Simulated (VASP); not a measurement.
# Ga2Pt (Fm-3m) in VASP: a series of runs

Runs on Ga2Pt. Level: PBEsol. Tasks: single point, relaxation of cell and atoms.

All numbers are computed with VASP 6.6.1; they aren't measurements. Logs are shortened: lines on timing, memory, paths and dates and some standing lists are left out, and cuts for length are marked.

## 1. The crystal as given

Symmetry: Fm-3m, No. 225, cubic system. Conventional cell: a = 5.795 Å, b = 5.795 Å, c = 5.795 Å, α = 90.00°, β = 90.00°, γ = 90.00°. Around Ga (site symmetry -43m) lie 4 Pt at 2.51 Å. Around Pt (site symmetry m-3m) lie 8 Ga at 2.51 Å.

## 2. Single point, PBEsol

Input file INCAR:

```
PREC = Accurate
ENCUT = 520
EDIFF = 1E-6
ISMEAR = 0
SIGMA = 0.1
LREAL = False
LASPH = True
NELM = 100
ALGO = Normal
ISIF = 2
LWAVE = False
LCHARG = False
GGA = PS
NBANDS = 25
```

Input file KPOINTS:

```
regular mesh
0
Gamma
  12 12 12
```

Input file POSCAR:

```
Ga2Pt
1.0
    0.0000000000      2.8972786540      2.8972786540
    2.8972786540      0.0000000000      2.8972786540
    2.8972786540      2.8972786540      0.0000000000
Ga Pt
2 1
Direct
    0.2500000000      0.2500000000      0.2500000000
    0.7500000000      0.7500000000      0.7500000000
    0.0000000000      0.0000000000      0.0000000000
```

Potentials or basis: VASP PAW PBE potentials, release 64 (Ga_d, Pt).

Launch:

```sh
$ cat potpaw_PBE.64/Ga_d/POTCAR potpaw_PBE.64/Pt/POTCAR > POTCAR
$ mpirun -np 1 vasp_std > vasp.out
```

OUTCAR:

```text
PREC = Accurate
   ENCUT = 520
   EDIFF = 1E-6
   ISMEAR = 0
   LREAL = False
   LASPH = True
   NELM = 100
   ISIF = 2
   GGA = PS

 ion  position               nearest neighbor table
   1  0.250  0.250  0.250-   3 2.51   3 2.51   3 2.51   3 2.51   2 2.90   2 2.90   2 2.90   2 2.90
                             2 2.90   2 2.90
   2  0.750  0.750  0.750-   3 2.51   3 2.51   3 2.51   3 2.51   1 2.90   1 2.90   1 2.90   1 2.90
                             1 2.90   1 2.90
   3  0.000  0.000  0.000-   2 2.51   2 2.51   2 2.51   1 2.51   1 2.51   1 2.51   2 2.51   1 2.51

  LATTYP: Found a face centered cubic cell.
 ALAT       =     5.7945573080

  Lattice vectors:

 A1 = (   0.0000000000,   2.8972786540,   2.8972786540)
 A2 = (   2.8972786540,   0.0000000000,   2.8972786540)
 A3 = (   2.8972786540,   2.8972786540,   0.0000000000)

Analysis of symmetry for initial positions (statically):
=====================================================================
 Subroutine PRICEL returns:
 Original cell was already a primitive cell.

 Routine SETGRP: Setting up the symmetry group for a
 face centered cubic supercell.

 Subroutine GETGRP returns: Found 48 space group operations
 (whereof 48 operations were pure point group operations)
 out of a pool of 48 trial point group operations.

The static configuration has the point symmetry O_h .

Analysis of symmetry for dynamics (positions and initial velocities):
=====================================================================
 Subroutine PRICEL returns:
 Original cell was already a primitive cell.

 Routine SETGRP: Setting up the symmetry group for a
 face centered cubic supercell.

 Subroutine GETGRP returns: Found 48 space group operations
 (whereof 48 operations were pure point group operations)
 out of a pool of 48 trial point group operations.

The dynamic configuration has the point symmetry O_h .

 Subroutine INISYM returns: Found 48 space group operations
 (whereof 48 operations are pure point group operations),
 and found     1 'primitive' translations

----------------------------------------------------------------------------------------

                                     Primitive cell

  volume of cell :      48.6408

  direct lattice vectors                    reciprocal lattice vectors
     0.000000000  2.897278654  2.897278654    -0.172575737  0.172575737  0.172575737
     2.897278654  0.000000000  2.897278654     0.172575737 -0.172575737  0.172575737
     2.897278654  2.897278654  0.000000000     0.172575737  0.172575737 -0.172575737

  length of vectors
     4.097370766  4.097370766  4.097370766     0.298909945  0.298909945  0.298909945

  position of ions in fractional coordinates (direct lattice)
     0.250000000  0.250000000  0.250000000
     0.750000000  0.750000000  0.750000000
     0.000000000  0.000000000  0.000000000

  ion indices of the primitive-cell ions
   primitive index   ion index
                 1           1
                 2           2
                 3           3

----------------------------------------------------------------------------------------

 KPOINTS: regular mesh

Automatic generation of k-mesh.
 Grid dimensions read from file:
 generate k-points for:   12   12   12

 Generating k-lattice:

  Cartesian coordinates                     Fractional coordinates (reciprocal lattice)
    -0.014381311  0.014381311  0.014381311     0.083333333  0.000000000  0.000000000
     0.014381311 -0.014381311  0.014381311     0.000000000  0.083333333  0.000000000
     0.014381311  0.014381311 -0.014381311     0.000000000  0.000000000  0.083333333

  Length of vectors
     0.024909162  0.024909162  0.024909162

  Shift w.r.t. Gamma in fractional coordinates (k-lattice)
     0.000000000  0.000000000  0.000000000

 Subroutine IBZKPT returns following result:
 ===========================================

 Found     72 irreducible k-points:

 Following reciprocal coordinates:
            Coordinates               Weight
  0.000000  0.000000  0.000000      1.000000
  0.083333  0.000000  0.000000      8.000000
  0.166667  0.000000  0.000000      8.000000
  0.250000  0.000000  0.000000      8.000000
  0.333333  0.000000  0.000000      8.000000
  0.416667  0.000000  0.000000      8.000000
[... 16 lines left out ...]
  0.500000  0.166667  0.000000     24.000000
 -0.416667  0.166667  0.000000     24.000000
 [... further k-points ...]
   k-points           NKPTS =     72   k-points in BZ     NKDIM =     72   number of bands    NBANDS=     25
   number of dos      NEDOS =    301   number of ions     NIONS =      3
   total plane-waves  NPLWV =  27000
   dimension x,y,z NGX =    30 NGY =   30 NGZ =   30
   dimension x,y,z NGXF=    60 NGYF=   60 NGZF=   60
   ions per type =               2   1
   NGX,Y,Z   is equivalent  to a cutoff of  12.17, 12.17, 12.17 a.u.
   NGXF,Y,Z  is equivalent  to a cutoff of  24.34, 24.34, 24.34 a.u.
 SYSTEM =  unknown system
   PREC   = accura    normal or accurate (medium, high low for compatibility)
   ISTART =      0    job   : 0-new  1-cont  2-samecut
   ICHARG =      2    charge: 1-file 2-atom 10-const
   ISPIN  =      1    spin polarized calculation?
   LNONCOLLINEAR =      F non collinear calculations
   LSORBIT =      F    spin-orbit coupling
   LASPH  =      T    aspherical Exc in radial PAW
   ENCUT  =  520.0 eV  38.22 Ry    6.18 a.u.   7.62  7.62  7.62*2*pi/ulx,y,z
   NELM   =    100;   NELMIN=  2; NELMDL= -5     # of ELM steps
   EDIFF  = 0.1E-05   stopping-criterion for ELM
   LREAL  =      F    real-space projection
   EDIFFG = 0.1E-04   stopping-criterion for IOM
   NSW    =      0    number of steps for IOM
   IBRION =     -1    ionic relax: 0-MD 1-quasi-New 2-CG
   NFREE  =      0    steps in history (QN), initial steepest desc. (CG)
   ISIF   =      2    stress and relaxation
   ISYM   =      2    0-nonsym 1-usesym 2-fastsym
   POTIM  = 0.5000    time-step for ionic-motion
   TEBEG  =    0.0;   TEEND  =   0.0 temperature during run
   PSTRESS=    0.0 pullay stress
   NELECT =      36.0000    total number of electrons
   NUPDOWN=      -1.0000    fix difference up-down
   EMIN   =  10.00;   EMAX   =-10.00  energy-range for DOS
   EFERMI =   0.00;   METHOD = LEGACY
   ISMEAR =     0;   SIGMA  =   0.10  broadening in eV -4-tet -1-fermi 0-gaus
   EFERMI_NEDOS =   21; number of points for ismear=-14 and -15
   IALGO  =     38    algorithm
   IMIX   =      4    mixing-type and parameters
     AMIX     =   0.40;   BMIX     =  1.00
     AMIX_MAG =   1.60;   BMIX_MAG =  1.00
  volume/ion in A,a.u.               =      16.21       109.41
  Fermi-wavevector in a.u.,A,eV,Ry     =   1.480842  2.798386 29.836122  2.192893
  Thomas-Fermi vector in A             =   2.594826
   LORBIT       =      0    0 simple, 1 ext, 2 COOP (PROOUT), +10 PAW based schemes
   GGA     = PS    functional components
   LHFCALC =     F    Hartree Fock is set to
   AEXX    =    0.0000 exact exchange contribution
   IVDW    =     0    specifies the selected vdW correction
   LEPSILON=     F    determine dielectric tensor
   LRPA    =     F    only Hartree local field effects (RPA)
 non-spin polarized calculation
 Gauss-broadening in eV      SIGMA  =   0.10
  energy-cutoff  :      520.00
  volume of cell :       48.64
 maximum number of plane-waves:      1363
   NGX = 15   NGY = 15   NGZ = 15

 number of electron      36.0000011 magnetization

 Free energy of the ion-electron system (eV)
  ---------------------------------------------------
  ext. energy  EPLUGINS =         0.00000000
  ---------------------------------------------------
  free energy    TOTEN  =       -15.30687973 eV

  energy without entropy =      -15.30228970  energy(sigma->0) =      -15.30458472

 E-fermi :   7.8758     XC(G=0): -12.1418

 val. band max:        7.8698168980   @ k =  -0.4167   0.2500   0.0000
 cond. band min:       7.9154411923   @ k =  -0.4167   0.2500   0.0833
 fundamental gap:      0.0456242943
 Fermi energy:         7.8757969737

 k-point     1 :       0.0000    0.0000    0.0000
  band No.  band energies     occupation
      1      -7.2488      2.00000
      2      -7.2488      2.00000
      3      -7.1208      2.00000
      4      -7.1208      2.00000
      5      -7.1208      2.00000
      6      -6.9187      2.00000
[... 17 lines left out ...]
     24      14.1274      0.00000
     25      14.1275      0.00000

 k-point     2 :       0.0833    0.0000    0.0000
  band No.  band energies     occupation
      1      -7.2403      2.00000
      2      -7.2403      2.00000
      3      -7.1241      2.00000
      4      -7.1175      2.00000
      5      -7.1175      2.00000
      6      -6.9219      2.00000
[... 17 lines left out ...]
     24      14.4142      0.00000
     25      14.6368      0.00000

 k-point     3 :       0.1667    0.0000    0.0000
  band No.  band energies     occupation
      1      -7.2152      2.00000
      2      -7.2152      2.00000
      3      -7.1295      2.00000
      4      -7.1078      2.00000
      5      -7.1078      2.00000
      6      -6.9314      2.00000
[... 17 lines left out ...]
     24      15.2606      0.00000
     25      15.3759      0.00000

 k-point     4 :       0.2500    0.0000    0.0000
  band No.  band energies     occupation
      1      -7.1757      2.00000
      2      -7.1757      2.00000
      3      -7.1287      2.00000
      4      -7.0926      2.00000
      5      -7.0926      2.00000
      6      -6.9466      2.00000
[... 17 lines left out ...]
     24      15.8298      0.00000
     25      16.4781      0.00000

 k-point     5 :       0.3333    0.0000    0.0000
  band No.  band energies     occupation
      1      -7.1250      2.00000
      2      -7.1250      2.00000
      3      -7.1170      2.00000
      4      -7.0730      2.00000
      5      -7.0730      2.00000
      6      -6.9663      2.00000
[... 17 lines left out ...]
     24      16.6950      0.00000
     25      17.6484      0.00000

 k-point     6 :       0.4167    0.0000    0.0000
  band No.  band energies     occupation
      1      -7.0961      2.00000
      2      -7.0677      2.00000
      3      -7.0677      2.00000
      4      -7.0514      2.00000
      5      -7.0514      2.00000
      6      -6.9883      2.00000
[... 17 lines left out ...]
     24      17.9491      0.00000
     25      18.7448      0.00000
[... 393 lines left out ...]
 k-point    21 :       0.3333    0.1667    0.0000
  band No.  band energies     occupation
      1      -7.1919      2.00000
      2      -7.1579      2.00000
      3      -7.0956      2.00000
      4      -7.0728      2.00000
      5      -7.0679      2.00000
      6      -6.9749      2.00000
[... 17 lines left out ...]
     24      14.9896      0.00000
     25      18.6717      0.00000

 k-point    22 :       0.4167    0.1667    0.0000
  band No.  band energies     occupation
      1      -7.1537      2.00000
      2      -7.1442      2.00000
      3      -7.0536      2.00000
      4      -7.0491      2.00000
      5      -7.0376      2.00000
      6      -7.0130      2.00000
[... 17 lines left out ...]
     24      14.8688      0.00000
     25      19.7884      0.00000

 k-point    23 :       0.5000    0.1667    0.0000
  band No.  band energies     occupation
      1      -7.1196      2.00000
      2      -7.1081      2.00000
      3      -7.0569      2.00000
      4      -7.0354      2.00000
      5      -7.0351      2.00000
      6      -7.0075      2.00000
[... 17 lines left out ...]
     24      16.0794      0.00000
     25      19.8794      0.00000

 k-point    24 :      -0.4167    0.1667    0.0000
  band No.  band energies     occupation
      1      -7.1061      2.00000
      2      -7.0869      2.00000
      3      -7.0638      2.00000
      4      -7.0588      2.00000
      5      -7.0370      2.00000
      6      -6.9928      2.00000
[... 17 lines left out ...]
     24      17.5066      0.00000
     25      18.3287      0.00000

 [... further k-points ...]

------------------------ aborting loop because EDIFF is reached ----------------------------------------

  FORCE on cell =-STRESS in cart. coord.  units (eV):
  Direction    XX          YY          ZZ          XY          YZ          ZX
  --------------------------------------------------------------------------------------
  -------------------------------------------------------------------------------------
  Total        3.0715040      3.0715040      3.0715040     -0.0000000      0.0000000     -0.0000000
  in kB      101.1721263    101.1721263    101.1721263     -0.0000000      0.0000000     -0.0000000
  external PRESSURE =     101.1721263 kB  Pullay stress =       0.0000000 kB

 VOLUME and BASIS-vectors are now :
 -----------------------------------------------------------------------------
  energy-cutoff  :      520.00
  volume of cell :       48.64
      direct lattice vectors                 reciprocal lattice vectors
     0.000000000  2.897278654  2.897278654    -0.172575737  0.172575737  0.172575737
     2.897278654  0.000000000  2.897278654     0.172575737 -0.172575737  0.172575737
     2.897278654  2.897278654  0.000000000     0.172575737  0.172575737 -0.172575737

 POSITION                                       TOTAL-FORCE (eV/Angst)
 -----------------------------------------------------------------------------------
      1.44864      1.44864      1.44864        -0.000000     -0.000000     -0.000000
      4.34592      4.34592      4.34592         0.000000      0.000000      0.000000
      0.00000      0.00000      0.00000         0.000000      0.000000      0.000000
 -----------------------------------------------------------------------------------
    total drift:                               -0.000000     -0.000000      0.000000

  FREE ENERGIE OF THE ION-ELECTRON SYSTEM (eV)
  ---------------------------------------------------
  free  energy   TOTEN  =       -15.3068797341 eV

  energy  without entropy=      -15.3022896995  energy(sigma->0) =      -15.30458472
```

Run time: 37 s. Hardware: 1 thread of AMD EPYC 9R45 (Zen 5), shared host; peak memory 0.2 GiB.

Results:

```yaml
Free_energy: -15.3069 eV
Pressure: 10.1 GPa
Band_gap_on_the_k_mesh: none (metal or under the smearing width)
```

Levels at points of the mesh, in eV from the Fermi level:
| k point | band 15 | band 16 | band 17 | band 18 | band 19 | band 20 | band 21 | band 22 |
| --- | --- | --- | --- | --- | --- | --- | --- | --- |
| (0.00, 0.00, 0.00) | -3.56 | -3.56 | 0.43 | 5.40 | 5.40 | 5.40 | 5.50 | 5.50 |
| (0.50, 0.00, 0.00) | -3.62 | -3.45 | -3.45 | 1.24 | 1.24 | 3.05 | 4.60 | 5.65 |
| (0.50, 0.50, 0.00) | -3.78 | -3.37 | -3.03 | -2.08 | -2.08 | 2.27 | 4.28 | 10.99 |

Caveat: the PAW data sets were made with another functional, which shifts forces and pressure a little.

## 3. Relaxation of cell and atoms, PBEsol, target pressure 10 GPa, at which the enthalpy is minimised

Input file INCAR:

```
SYSTEM = Ga2Pt
PREC     = Accurate       ! precision mode
ENCUT    = 600            ! plane-wave cutoff, eV
EDIFF    = 1E-6           ! SCF threshold, eV
ISMEAR   = 0              ! smearing method
SIGMA    = 0.1            ! smearing width, eV
LREAL    = .FALSE.        ! projectors in reciprocal space
LASPH    = .TRUE.         ! aspherical terms in the spheres
NELM     = 100            ! most SCF steps
ALGO     = Normal         ! electronic algorithm
ISIF     = 3              ! what is computed and relaxed
LWAVE    = .FALSE.        ! write WAVECAR
LCHARG   = .FALSE.        ! write CHGCAR
GGA      = PS             ! functional
IBRION   = 2              ! ionic algorithm
NSW      = 70             ! ionic steps
EDIFFG   = -0.008         ! ionic threshold
PSTRESS  = 100.0
```

Input file KPOINTS:

```
regular mesh
0
G
  12 12 12
  0 0 0
```

Input file POSCAR:

```
Ga2Pt
1.0
    0.0000000000      2.8955979391      2.8955979391
    2.8955979391      0.0000000000      2.8955979391
    2.8955979391      2.8955979391      0.0000000000
Ga Pt
2 1
Direct
    0.2500000000      0.2500000000      0.2500000000
    0.7500000000      0.7500000000      0.7500000000
    0.0000000000      0.0000000000      0.0000000000
```

Potentials or basis: VASP PAW PBE potentials, release 64 (Ga_d, Pt).

Launch:

```sh
$ cat potpaw_PBE.64/Ga_d/POTCAR potpaw_PBE.64/Pt/POTCAR > POTCAR
$ mpirun -np 1 vasp_std > vasp.out
```

Wall time 1.9 min (1 thread of AMD EPYC 9R45 (Zen 5), shared host); peak memory 0.24 GiB.

It converged, with:

| Quantity | Value |
| --- | --- |
| Free energy | -15.3093 eV |
| Relaxed volume | 16.23 Å³/atom |
| Relaxed cell | a = 4.099 Å, b = 4.099 Å, c = 4.099 Å, α = 60.00°, β = 60.00°, γ = 60.00° |
| Space group after relaxing (to 0.05 Å) | Fm-3m (No. 225) |
| Energy change on relaxing (the enthalpy is what falls) | -2.7 meV/atom |
| Ionic steps | 3 |
| Pressure after relaxing | 10.0 GPa |
| Band gap on the k mesh | none (metal or under the smearing width) |

The path:
| step | energy change (eV) | largest force (eV/Å) | pressure (GPa) | volume (Å³) |
| --- | --- | --- | --- | --- |
| 1 | 0.0000 | 0.0000 | 10.41 | 48.56 |
| 2 | -0.0178 | 0.0000 | 9.22 | 48.84 |
| 3 | -0.0082 | 0.0000 | 10.03 | 48.69 |

Final structure:
```cif
data_structure
_symmetry_space_group_name_H-M 'P 1'
_symmetry_Int_Tables_number 1
_cell_length_a 4.0986
_cell_length_b 4.0986
_cell_length_c 4.0986
_cell_angle_alpha 60.000
_cell_angle_beta 60.000
_cell_angle_gamma 60.000
_cell_volume 48.69
loop_
_atom_site_label
_atom_site_type_symbol
_atom_site_fract_x
_atom_site_fract_y
_atom_site_fract_z
_atom_site_occupancy
Ga1 Ga 0.25000 0.25000 0.25000 1
Ga2 Ga 0.75000 0.75000 0.75000 1
Pt1 Pt 0.00000 0.00000 0.00000 1
```

Levels at points of the mesh, in eV from the Fermi level:
```tsv
k point	band 16	band 17	band 18	band 19	band 20	band 21
(0.00, 0.00, 0.00)	-3.56	0.42	5.40	5.40	5.40	5.50
(0.50, 0.00, 0.00)	-3.45	-3.45	1.24	1.24	3.04	4.59
(0.50, 0.50, 0.00)	-3.36	-3.03	-2.08	-2.08	2.27	4.28
```

Caveat: the cell is relaxed towards a set pressure, so the enthalpy falls and the energy may rise; the PAW data sets were made with another functional, which shifts forces and pressure a little.
